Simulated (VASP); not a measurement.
# CaZn2Sb2: the relaxed cell at several levels

Which functional gives the lattice of CaZn2Sb2 as experiment finds it, and is a dearer one worth its cost? The levels: PBEsol, LDA, PBE, r2SCAN and PBEsol + D3(BJ). LASPH is on for some levels and off for others; the table marks which. The start is a cell from a database of measured crystal structures.

Method: PBEsol; plane waves and PAW (Ca_sv, Zn, Sb), in the first sound run; inputs show where later runs differ, in VASP 6.6.1.

Experimental background.

For CaZn2Sb2, trigonal CaAl2Si2 type (flux-grown crystal, 173 K), “Properties of single crystalline AZn2Sb2 (A=Ca,Eu,Yb)” (2012, arxiv:1202.4004) gives, by single crystal x-ray diffraction: lattice constant a 4.4344 ± 0.0004 Å; lattice constant c 7.449 ± 0.001 Å.

Report form: the programs' logs are mostly left out.

### Step 1. Set-up

Before any relaxation, the start is as follows. Symmetry: P-3m1, No. 164, trigonal system. Conventional cell: a = 4.441 Å, b = 4.441 Å, c = 7.464 Å, α = 90.00°, β = 90.00°, γ = 120.00°. Nearest to Ca lie 6 Sb at 3.20 Å. Zn has 4 Sb at 2.70 to 2.79 Å nearest. Nearest to Sb lie 4 Zn at 2.70 to 2.79 Å and 3 Ca at 3.20 Å. Farther neighbours are not listed.

As a file:

```cif
data_structure
_symmetry_space_group_name_H-M 'P-3m1'
_symmetry_Int_Tables_number 164
_cell_length_a 4.4410
_cell_length_b 4.4410
_cell_length_c 7.4640
_cell_angle_alpha 90.000
_cell_angle_beta 90.000
_cell_angle_gamma 120.000
_cell_volume 127.49
loop_
_atom_site_label
_atom_site_type_symbol
_atom_site_symmetry_multiplicity
_atom_site_Wyckoff_symbol
_atom_site_fract_x
_atom_site_fract_y
_atom_site_fract_z
_atom_site_occupancy
Ca1 Ca 1 a 0.00000 0.00000 0.00000 1
Zn1 Zn 2 d 0.33333 0.66667 0.63070 1
Sb1 Sb 2 d 0.33333 0.66667 0.25710 1
```

### Step 2. Relaxation with PBEsol

Properties are meant for the cell that this level of theory prefers, so cell and atoms are relaxed first (ISIF = 3) until forces and stress are small; EDIFFG sets the threshold. PBEsol restores the gradient expansion of exchange and is tuned for the cells of solids.

INCAR reads:

```
SYSTEM = CaZn2Sb2
PREC = Accurate
ENCUT = 520
EDIFF = 1E-06
NELM = 100
ISMEAR = -1
SIGMA = 0.05
LREAL = .FALSE.
ALGO = Normal
GGA = PS
NBANDS = 28
LORBIT = 11
LWAVE = .FALSE.
LCHARG = .FALSE.
KPAR = 2
IBRION = 2
NSW = 60
ISIF = 3
EDIFFG = -0.01
```

POSCAR reads:

```
CaZn2Sb2
1.0
    4.4410000000      0.0000000000      0.0000000000
   -2.2205000000      3.8460188182      0.0000000000
    0.0000000000      0.0000000000      7.4640000000
Ca Zn Sb
1 2 2
Direct
    0.0000000000      0.0000000000      0.0000000000
    0.3333333333      0.6666666667      0.6307000000
    0.6666666667      0.3333333333      0.3693000000
    0.3333333333      0.6666666667      0.2571000000
    0.6666666667      0.3333333333      0.7429000000
```

KPOINTS reads:

```
Automatic mesh
0
Gamma
5 5 3
0 0 0
```

Potentials, in the order of the species: Ca_sv, Zn and Sb (PBE family, release 64).

The run is started by

```
> mpirun -np 2 vasp_std
```

Run time: 2.2 min. Hardware: 2 MPI ranks of AMD EPYC 9R45, shared host; peak memory 0.53 GiB; 4.4 min of CPU time.

The k-mesh is coarse for a metal. The PAW data sets were made with PBE, which is usual practice but a small mismatch for other functionals. The run keeps the 12 symmetry operations of its start, so it cannot find a distortion of lower symmetry.

The steps of the relaxation:

```tsv
step	energy less that of the first step (eV)	largest force (eV/Å)	pressure (GPa)	volume (Å³)
1	0.0000	0.0818	-1.12	127.49
2	-0.0151	0.0551	0.22	124.23
3	-0.0151	0.0502	0.14	124.34
4	-0.0173	0.0532	0.08	124.49
5	-0.0183	0.0709	-0.03	124.67
6	-0.0183	0.0693	0.00	124.65
7	-0.0190	0.0497	-0.06	124.68
8	-0.0194	0.0284	-0.12	124.72
9	-0.0197	0.0209	0.07	124.20
10	-0.0197	0.0216	0.05	124.25
11	-0.0199	0.0124	0.02	124.31
12	-0.0199	0.0108	0.01	124.36
13	-0.0199	0.0117	0.01	124.47
14	-0.0199	0.0100	0.04	124.40
15	-0.0199	0.0062	-0.08	124.63
16	-0.0200	0.0050	-0.01	124.51
```

```tsv
conventional cell, symmetrised	before	after	change
a (Å)	4.441	4.446	+0.1 %
b (Å)	4.441	4.446	+0.1 %
c (Å)	7.464	7.272	-2.6 %
volume (Å³/atom)	25.50	24.90	-2.3 %
```

The atoms that moved most (Å, as changes of fractional coordinates times the final cell):

```tsv
atom	dx	dy	dz	length
Zn3	0.000	0.000	-0.026	0.026
Zn2	0.000	0.000	0.026	0.026
```

The relaxed structure:

```xyz
5
Lattice="4.4465 0.0000 0.0000 -2.2232 3.8508 0.0000 0.0000 0.0000 7.2718" Properties=species:S:1:pos:R:3 pbc="T T T"
Ca    0.0000    0.0000    0.0000
Zn    0.0000    2.5672    4.6128
Zn    2.2232    1.2836    2.6591
Sb    0.0000    2.5672    1.8651
Sb    2.2232    1.2836    5.4068
```

This step gave:

```yaml
electrons: 44
bands: 28
irreducible_k_points: 12
symmetry_operations: 12
free_energy_toten: -16.55 eV
energy_at_zero_smearing: -16.55 eV
fermi_energy: 4.707 eV
pressure: -0.005714 GPa
metallic: yes
scf_cycles_over_all_ionic_steps: 102
```

It ends with a largest force of 0.005 eV/Å and a pressure of -0.01 GPa. The volume lies -2.3 % from that of the database's start, which holds the thermal and zero-point expansion of its experiment. The conventional cell has a = 4.446 and c = 7.272 Å.

### Step 3. Relaxation with LDA

This step: LDA; plane waves and PAW (Ca_sv, Zn, Sb) (VASP 6.6.1).

LDA, the lowest rung, knows the local density alone.

INCAR: that of step 2 with these lines changed.

```diff
@@ -9,3 +9,3 @@
 ALGO = Normal
-GGA = PS
+GGA = CA
 NBANDS = 28
```

POSCAR is that of step 2.

KPOINTS is that of step 2.

The run is started by

```
> mpirun -np 2 vasp_std
```

The job ended after 88 s (2 MPI ranks; peak memory 0.45 GiB; 2.9 min of CPU time).

The PAW data sets were made with PBE, though LDA sets exist; this is a small mismatch.

Step by step:

```tsv
step	energy less that of the first step (eV)	largest force (eV/Å)	pressure (GPa)	volume (Å³)
1	0.0000	0.1531	-2.93	127.49
2	-0.0694	0.1650	0.71	119.07
3	-0.0722	0.1069	0.06	120.37
4	-0.0756	0.0888	0.03	120.30
5	-0.0783	0.0845	0.00	120.17
6	-0.0796	0.0487	-0.08	120.15
7	-0.0797	0.0330	-0.09	120.14
8	-0.0800	0.0217	0.08	119.78
9	-0.0800	0.0210	0.10	119.76
10	-0.0802	0.0144	0.05	119.83
11	-0.0804	0.0034	0.03	119.96
```

```tsv
conventional cell, symmetrised	before	after	change
a (Å)	4.441	4.395	-1.0 %
b (Å)	4.441	4.395	-1.0 %
c (Å)	7.464	7.172	-3.9 %
volume (Å³/atom)	25.50	23.99	-5.9 %
```

The atoms that moved most (Å, as changes of fractional coordinates times the final cell):

```tsv
atom	dx	dy	dz	length
Zn2	0.000	0.000	0.032	0.032
Zn3	0.000	0.000	-0.032	0.032
Sb4	0.000	0.000	-0.011	0.011
Sb5	0.000	0.000	0.011	0.011
```

The relaxed structure:

```xyz
5
Lattice="4.3949 0.0000 0.0000 -2.1974 3.8061 0.0000 0.0000 0.0000 7.1716" Properties=species:S:1:pos:R:3 pbc="T T T"
Ca    0.0000    0.0000    0.0000
Zn    0.0000    2.5374    4.5556
Zn    2.1974    1.2687    2.6160
Sb    0.0000    2.5374    1.8332
Sb    2.1974    1.2687    5.3385
```

This step gave:

```yaml
free_energy_toten: -17.91 eV
energy_at_zero_smearing: -17.90 eV
fermi_energy: 4.874 eV
pressure: 0.03291 GPa
scf_cycles_over_all_ionic_steps: 74
```

It ends at 23.99 Å³/atom, -5.9 % from the start, with 0.03 GPa left. The conventional cell has a = 4.395 and c = 7.172 Å.

### Step 4. Relaxation with PBE

This step: PBE; plane waves and PAW (Ca_sv, Zn, Sb) (VASP 6.6.1).

PBE, the usual starting point, adds the gradient of the density.

INCAR: that of step 3 with these lines changed.

```diff
@@ -9,3 +9,3 @@
 ALGO = Normal
-GGA = CA
+GGA = PE
 NBANDS = 28
```

POSCAR is that of step 3.

KPOINTS is that of step 3.

The run is started by

```
> mpirun -np 2 vasp_std
```

Wall time 2 min (2 MPI ranks); peak memory 0.54 GiB; 4 min of CPU time.

Relaxation path:

```tsv
step	energy less that of the first step (eV)	largest force (eV/Å)	pressure (GPa)	volume (Å³)
1	0.0000	0.0598	1.49	127.49
2	-0.0223	0.0402	-0.22	131.91
3	-0.0224	0.0355	-0.14	131.67
4	-0.0244	0.0469	-0.08	131.51
5	-0.0251	0.0630	-0.03	131.35
6	-0.0251	0.0617	-0.02	131.36
7	-0.0256	0.0512	0.02	131.25
8	-0.0260	0.0365	0.07	131.10
9	-0.0263	0.0206	0.12	130.79
10	-0.0264	0.0330	-0.07	131.30
11	-0.0264	0.0284	0.03	131.11
12	-0.0264	0.0298	-0.04	131.17
13	-0.0264	0.0291	-0.01	131.14
14	-0.0265	0.0143	0.00	131.16
15	-0.0266	0.0060	-0.01	131.17
```

```tsv
conventional cell, symmetrised	before	after	change
a (Å)	4.441	4.522	+1.8 %
b (Å)	4.441	4.522	+1.8 %
c (Å)	7.464	7.407	-0.8 %
volume (Å³/atom)	25.50	26.23	+2.9 %
```

The atoms that moved most (Å, as changes of fractional coordinates times the final cell):

```tsv
atom	dx	dy	dz	length
Zn2	0.000	0.000	0.028	0.028
Zn3	0.000	0.000	-0.028	0.028
```

Final coordinates:

```xyz
5
Lattice="4.5220 0.0000 0.0000 -2.2610 3.9161 0.0000 0.0000 0.0000 7.4070" Properties=species:S:1:pos:R:3 pbc="T T T"
Ca    0.0000    0.0000    0.0000
Zn    0.0000    2.6108    4.6992
Zn    2.2610    1.3054    2.7078
Sb    0.0000    2.6108    1.9029
Sb    2.2610    1.3054    5.5040
```

It ends at 26.23 Å³/atom, +2.9 % from the start, with -0.01 GPa left. The conventional cell has a = 4.522 and c = 7.407 Å.

### Step 5. Relaxation with r2SCAN

This step: r2SCAN; plane waves and PAW (Ca_sv, Zn, Sb) (VASP 6.6.1).

r2SCAN adds the kinetic-energy density, costs more than a GGA and is run with LASPH.

INCAR: that of step 4 with these lines changed.

```diff
@@ -9,3 +9,4 @@
 ALGO = Normal
-GGA = PE
+METAGGA = R2SCAN
+LASPH = .TRUE.
 NBANDS = 28
```

POSCAR is that of step 4.

KPOINTS is that of step 4.

The run is started by

```
> mpirun -np 2 vasp_std
```

The job ended after 5 min (2 MPI ranks; peak memory 0.58 GiB; 9.9 min of CPU time).

The gap is read on the k-mesh alone, so it is an upper bound where the band edges lie off the mesh. The gap is under twice the smearing width, so the edge states are partly filled and the run can't tell a small gap from a semimetal.

Relaxation path:

```tsv
step	energy less that of the first step (eV)	largest force (eV/Å)	pressure (GPa)	volume (Å³)
1	0.0000	0.0722	0.11	127.49
2	-0.0008	0.0446	0.00	127.80
3	-0.0009	0.0201	-0.10	128.09
4	-0.0009	0.0267	-0.07	128.01
5	-0.0011	0.0066	0.03	127.83
6	-0.0011	0.0068	0.02	127.83
7	-0.0011	0.0044	0.01	127.87
```

```tsv
conventional cell, symmetrised	before	after	change
a (Å)	4.441	4.451	+0.2 %
b (Å)	4.441	4.451	+0.2 %
c (Å)	7.464	7.454	-0.1 %
volume (Å³/atom)	25.50	25.57	+0.3 %
```

Final coordinates:

```xyz
5
Lattice="4.4506 0.0000 0.0000 -2.2253 3.8543 0.0000 0.0000 0.0000 7.4544" Properties=species:S:1:pos:R:3 pbc="T T T"
Ca    0.0000    0.0000    0.0000
Zn    0.0000    2.5695    4.6996
Zn    2.2253    1.2848    2.7548
Sb    0.0000    2.5695    1.9251
Sb    2.2253    1.2848    5.5293
```

It ends at 25.57 Å³/atom, +0.3 % from the start, with 0.01 GPa left. The conventional cell has a = 4.451 and c = 7.454 Å.

### Step 6. Relaxation with PBEsol + D3(BJ)

This step: PBEsol with D3(BJ); plane waves and PAW (Ca_sv, Zn, Sb) (VASP 6.6.1).

A dispersion term adds the long-range attraction that semilocal functionals lack. D3 with Becke-Johnson damping keeps a finite attraction at short range.

INCAR: that of step 5 with these lines changed.

```diff
@@ -9,4 +9,4 @@
 ALGO = Normal
-METAGGA = R2SCAN
-LASPH = .TRUE.
+GGA = PS
+IVDW = 12
 NBANDS = 28
```

POSCAR is that of step 5.

KPOINTS is that of step 5.

The run is started by

```
> mpirun -np 2 vasp_std
```

The job ended after 2.1 min (2 MPI ranks; peak memory 0.55 GiB; 4.2 min of CPU time).

It ends at 23.67 Å³/atom, -7.2 % from the start, with 0.05 GPa left. The conventional cell has a = 4.380 and c = 7.124 Å. Against plain PBEsol, the dispersion term moves a by -1.5 % and c by -2.0 %.

### Step 7. The cells as a table

This step: relaxed cells at several levels; plane waves and PAW (VASP 6.6.1).

Derived from the runs above.

Lengths are those of the conventional cell; cost is the wall time of each run, as given at its step, times its ranks, without the set-up around it; LASPH differs between rows, which moves results and costs too. Results by level, by row:

```tsv
level	volume (Å³/atom)	change from the start (%)	a (Å)	c (Å)	cost (core minutes)	LASPH
PBEsol	24.9	-2.3	4.446	7.272	4.43	off
LDA	23.99	-5.9	4.395	7.172	2.93	off
PBE	26.23	2.9	4.522	7.407	4	off
r2SCAN	25.57	0.3	4.451	7.454	10	on
PBEsol + D3(BJ)	23.67	-7.2	4.38	7.124	4.2	off
```

### Step 8. Results

| Quantity | Value |
| --- | --- |
| volume, PBEsol | 24.90 Å³/atom |
| volume, LDA | 23.99 Å³/atom |
| volume, PBE | 26.23 Å³/atom |
| volume, r2SCAN | 25.57 Å³/atom |
| volume, PBEsol + D3(BJ) | 23.67 Å³/atom |

**Reading.** For CaZn2Sb2 the levels give volumes between 23.67 Å³/atom (PBEsol + D3(BJ)) and 26.23 Å³/atom (PBE), a spread of 10.8 %, while the cost of the finished runs spans a factor of 3.4. Within 1 % of experiment on every length: r2SCAN. The nearest is r2SCAN. Thermal and zero-point expansion, often some tenths of a per cent in length, bear on this order: with the measured lengths lowered by an assumed 0.4 % the nearest is still r2SCAN. The costs hold the number of ionic steps as well as the price of the functional. Adding D3(BJ) to PBEsol changes the volume by -4.9 % (a by -1.5 % and c by -2.0 %). Within 0.02 Å all end in space group P-3m1; the runs can't lower the symmetry of the start. The k-sampling is coarse for a metal, so the Fermi level, pressures and the shape of the cell carry errors. LASPH is on for some levels and off for others, so differences between them are not the functional's alone. Each is a single relaxation on the plane waves of the start cell, so larger changes of volume carry a basis-set error that was not tested here.

Calculation against experiment:

```
              quantity  measured          PBEsol             LDA             PBE          r2SCAN  PBEsol + D3(BJ)
lattice constant a (Å)    4.4344  4.446 (+0.3 %)  4.395 (-0.9 %)  4.522 (+2.0 %)  4.451 (+0.4 %)   4.380 (-1.2 %)
lattice constant c (Å)     7.449  7.272 (-2.4 %)  7.172 (-3.7 %)  7.407 (-0.6 %)  7.454 (+0.1 %)   7.124 (-4.4 %)
```

Measured values from arxiv:1202.4004 (2012).

How well it matches: For the lattice constant a, of the levels listed nearest comes PBEsol (+0.3 %, good agreement) and farthest PBE (+2.0 %, a clear miss). For the lattice constant c, of the levels listed nearest comes r2SCAN (+0.1 %, good agreement) and farthest PBEsol + D3(BJ) (-4.4 %, a clear miss). The grades are ours: good and fair within 0.7 and 1.5 % for the lattice constant a and 0.8 and 2 % for the lattice constant c. Zero-point motion and thermal expansion (measured at up to 173 K) are not in the computed lattice constants.

[Lines on the potential files, build, host, timing and source positions are cut from VASP's logs without a mark.]

[Logs are printed without paths, hosts, clocks, repeated set-up lines and the standing remarks that a program may print on its own settings, such as how far it seeks lower states.]

[Hosts, paths, dates, database ids (printed as entryN), source tags and the programs' standing remarks are cut or masked in the printed files.]

[A measured line is paired with the nearest computed mode of its activity, which favours agreement.]

[In band tables of VASP the shares of atoms and orbitals are scaled to a sum of 1 inside the atoms' spheres.]
